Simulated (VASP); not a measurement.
# SnAu (P6_3/mmc) in VASP: notebook, part 2 of 2

VASP 6.6.1. The steps go on from the part before.

### Step 3. Single point, PBEsol

This run uses another cell than the first one, of 22.58 Å³/atom, 0.980 times its volume.

INCAR reads:

```
ALGO = Fast ; EDIFF = 1E-7
ENCUT = 520 ; GGA = PS
ISIF = 2 ; ISMEAR = 0
LASPH = True ; LCHARG = False
LREAL = False ; LWAVE = False
NBANDS = 33 ; NELM = 100
PREC = Accurate ; SIGMA = 0.1
```

KPOINTS reads:

```
k-points
0
Gamma
  12 12 8
```

POSCAR reads:

```
SnAu
1.0
    4.3339242151      0.0000000000      0.0000000000
   -2.1669621075      3.7532884683      0.0000000000
    0.0000000000      0.0000000000      5.5533085483
Sn Au
2 2
Direct
    0.6666666667      0.3333333333      0.7500000000
    0.3333333333      0.6666666667      0.2500000000
    0.0000000000      0.0000000000      0.5000000000
    0.0000000000      0.0000000000      0.0000000000
```

Potentials or basis: VASP PAW PBE potentials, release 64 (Sn_d, Au).

On the command line:

```
$ cat potpaw_PBE.64/Sn_d/POTCAR potpaw_PBE.64/Au/POTCAR > POTCAR
$ mpirun -np 1 vasp_std > vasp.out
```

OUTCAR:

```text
EDIFF = 1E-7
   ENCUT = 520
   GGA = PS
   ISIF = 2
   ISMEAR = 0
   LASPH = True
   LREAL = False
   NELM = 100
   PREC = Accurate

 ion  position               nearest neighbor table
   1  0.667  0.333  0.750-   3 2.86   4 2.86   3 2.86   4 2.86   3 2.86   4 2.86   2 3.74   2 3.74
                             2 3.74   2 3.74   2 3.74   2 3.74
   2  0.333  0.667  0.250-   3 2.86   4 2.86   3 2.86   4 2.86   3 2.86   4 2.86   1 3.74   1 3.74
                             1 3.74   1 3.74   1 3.74   1 3.74
[... 1072 lines left out ...]
  --------------------------------------------------------------------------------------
  -------------------------------------------------------------------------------------
  Total       -0.0693983     -0.0693983     -0.0841625     -0.0000000      0.0000000     -0.0000000
  in kB       -1.2308770     -1.2308770     -1.4927402     -0.0000000      0.0000000     -0.0000000
  external PRESSURE =      -1.3181647 kB  Pullay stress =       0.0000000 kB

 VOLUME and BASIS-vectors are now :
 -----------------------------------------------------------------------------
  energy-cutoff  :      520.00
  volume of cell :       90.33
      direct lattice vectors                 reciprocal lattice vectors
     4.333924215  0.000000000  0.000000000     0.230737768  0.133216512  0.000000000
    -2.166962107  3.753288468  0.000000000     0.000000000  0.266433025  0.000000000
     0.000000000  0.000000000  5.553308548     0.000000000  0.000000000  0.180072832

 POSITION                                       TOTAL-FORCE (eV/Angst)
 -----------------------------------------------------------------------------------
      2.16696      1.25110      4.16498        -0.000000      0.000000      0.000000
     -0.00000      2.50219      1.38833         0.000000     -0.000000      0.000000
      0.00000      0.00000      2.77665        -0.000000      0.000000     -0.000000
      0.00000      0.00000      0.00000        -0.000000      0.000000     -0.000000
 -----------------------------------------------------------------------------------
    total drift:                               -0.000000      0.000000      0.000000

  FREE ENERGIE OF THE ION-ELECTRON SYSTEM (eV)
  ---------------------------------------------------
  free  energy   TOTEN  =       -17.1590819994 eV

  energy  without entropy=      -17.1520143823  energy(sigma->0) =      -17.15554819
```

stdout:

```text
POSCAR found type information on POSCAR SnAu
 POSCAR found :  2 types and       4 ions
[... 19 lines left out ...]
WARNING in EDDRMM: call to ZHEGV failed, returncode =   8  4     32
 num prob  num prob  num prob  num prob  num prob  num prob  num prob  num prob  num prob  num prob WARNING in EDDRMM: call to ZHEGV failed, returncode =   6  3     33
 num prob RMM:  19    -0.171590819804E+02   -0.13512E-06   -0.34417E-07  5967   0.368E-03    0.418E-03
 num prob  num prob  num prob  num prob  num prob  num prob  num prob  num prob  num prob  num prob  num prob  num prob  num prob  num prob  num prob  num prob  num prob  num prob  num prob  num prob  num prob  num prob  num prob  num prob  num prob  num prob  num prob  num prob  num prob  num prob  num prob  num prob  num prob  num prob  num prob  num prob  num prob  num prob  num prob  num prob  num prob  num prob RMM:  20    -0.171590819994E+02   -0.18996E-07   -0.10097E-07  3977   0.213E-03
```

Wall time 2.3 min (1 thread of Intel Xeon 6975P-C (Granite Rapids), shared host); peak memory 0.37 GiB.

What came out:

| Property | Result |
| --- | --- |
| Free energy | -17.1591 eV |
| Pressure | -0.1 GPa |
| Band gap on the k mesh | zero (band 25 reaches 10.91 eV, above the bottom of band 26 at 6.09 eV) |

Levels at points of the mesh, in eV from the Fermi level:
```csv
k point,band 23,band 24,band 25,band 26,band 27,band 28
"(0.00, 0.00, 0.00)",-0.91,0.89,0.89,2.87,2.96,3.33
"(0.50, 0.00, 0.00)",-2.14,-1.86,-1.82,-1.16,0.75,3.64
"(0.00, 0.00, 0.50)",0.06,0.06,2.57,2.57,2.57,2.57
"(0.50, 0.00, 0.50)",-3.88,-3.88,0.57,0.57,1.64,1.64
```

Caveat: the PAW data sets were made with another functional, which shifts forces and pressure a little; spin-orbit coupling is left out, which moves the levels of the heavy elements.

### Step 4. Single point, PBEsol (uniaxial strain along c: -6.0 %)

INCAR reads:

```
SYSTEM = SnAu
PREC = Accurate ; ENCUT = 520
EDIFF = 1E-7 ; ISMEAR = 0
SIGMA = 0.1 ; LREAL = .FALSE.
LASPH = .TRUE. ; NELM = 60
ALGO = Fast ; ISIF = 2
LWAVE = .FALSE. ; LCHARG = .TRUE.
GGA = PS ; LELF = .TRUE.
LVHAR = .TRUE. ; NBANDS = 33
```

KPOINTS reads:

```
Automatic mesh
0
G
  12 12 10
  0 0 0
```

POSCAR reads:

```
SnAu
1.0
    4.3989330783      0.0000000000      0.0000000000
   -2.1994665391      3.8095877953      0.0000000000
    0.0000000000      0.0000000000      5.2201100354
Sn Au
2 2
Direct
    0.6666666648      0.3333333352      0.7500000000
    0.3333333352      0.6666666648      0.2500000000
    0.0000000000      0.0000000000      0.5000000000
    0.0000000000      0.0000000000      0.0000000000
```

On the command line:

```
$ cat potpaw_PBE.64/Sn_d/POTCAR potpaw_PBE.64/Au/POTCAR > POTCAR
$ mpirun -np 1 vasp_std > vasp.out
```

It took 3.8 min on 1 thread of Intel Xeon 6975P-C (Granite Rapids), shared host; peak memory 0.42 GiB.

The run converged. Its results:

- Free energy: -16.9910 eV
- Pressure: 4.5 GPa
- Band gap on the k mesh: zero (band 25 reaches 11.22 eV, above the bottom of band 26 at 6.43 eV)

Stress tensor (GPa, compression positive):
```
 0.99  0.00  0.00
 0.00  0.99  0.00
 0.00  0.00 11.55
```

Levels at points of the mesh, in eV from the Fermi level:
```
           k point  band 21  band 22  band 23  band 24  band 25  band 26  band 27  band 28  band 29  band 30
(0.00, 0.00, 0.00)    -3.43    -3.43    -0.06     0.58     0.58     2.49     2.60     3.04     3.04     4.40
(0.50, 0.00, 0.00)    -3.48    -3.43    -2.23    -1.75    -1.61    -1.19     1.69     3.60     4.97     5.09
(0.00, 0.00, 0.50)    -4.94    -4.94     0.36     0.36     2.48     2.48     2.48     2.48     4.33     4.33
(0.50, 0.00, 0.50)    -4.57    -4.57    -3.88    -3.88     0.50     0.50     1.51     1.51     5.64     5.64
```

Caveat: the cell differs from its parent crystal (uniaxial strain along c: -6.0 %); the PAW data sets were made with another functional, which shifts forces and pressure a little; spin-orbit coupling is left out, which moves the levels of the heavy elements.

### Step 5. Summary

| cell | k mesh | gap on the mesh (eV) | pressure (GPa) |
| --- | --- | --- | --- |
| a = 4.361, b = 4.361, c = 5.594 Å, angles 90.0, 90.0, 120.0°, 4 atoms | 6 × 6 × 4 | none | -1.9 |
| a = 4.334, b = 4.334, c = 5.553 Å, angles 90.0, 90.0, 120.0°, 4 atoms | 12 × 12 × 8 | none | -0.1 |
| a = 4.399, b = 4.399, c = 5.220 Å, angles 90.0, 90.0, 120.0°, 4 atoms | 12 × 12 × 10 | none | 4.5 |

Alike in all rows: task single point; level PBEsol; potentials or basis VASP PAW PBE potentials, release 64 (Sn_d, Au); no spin polarisation; cutoff (eV) 520; smearing gaussian 0.1 eV.

Caveats: the PAW data sets were made with another functional, which shifts forces and pressure a little; spin-orbit coupling is left out, which moves the levels of the heavy elements.

Total energies depend on the potentials used, so only differences within one code and one set of settings carry meaning.
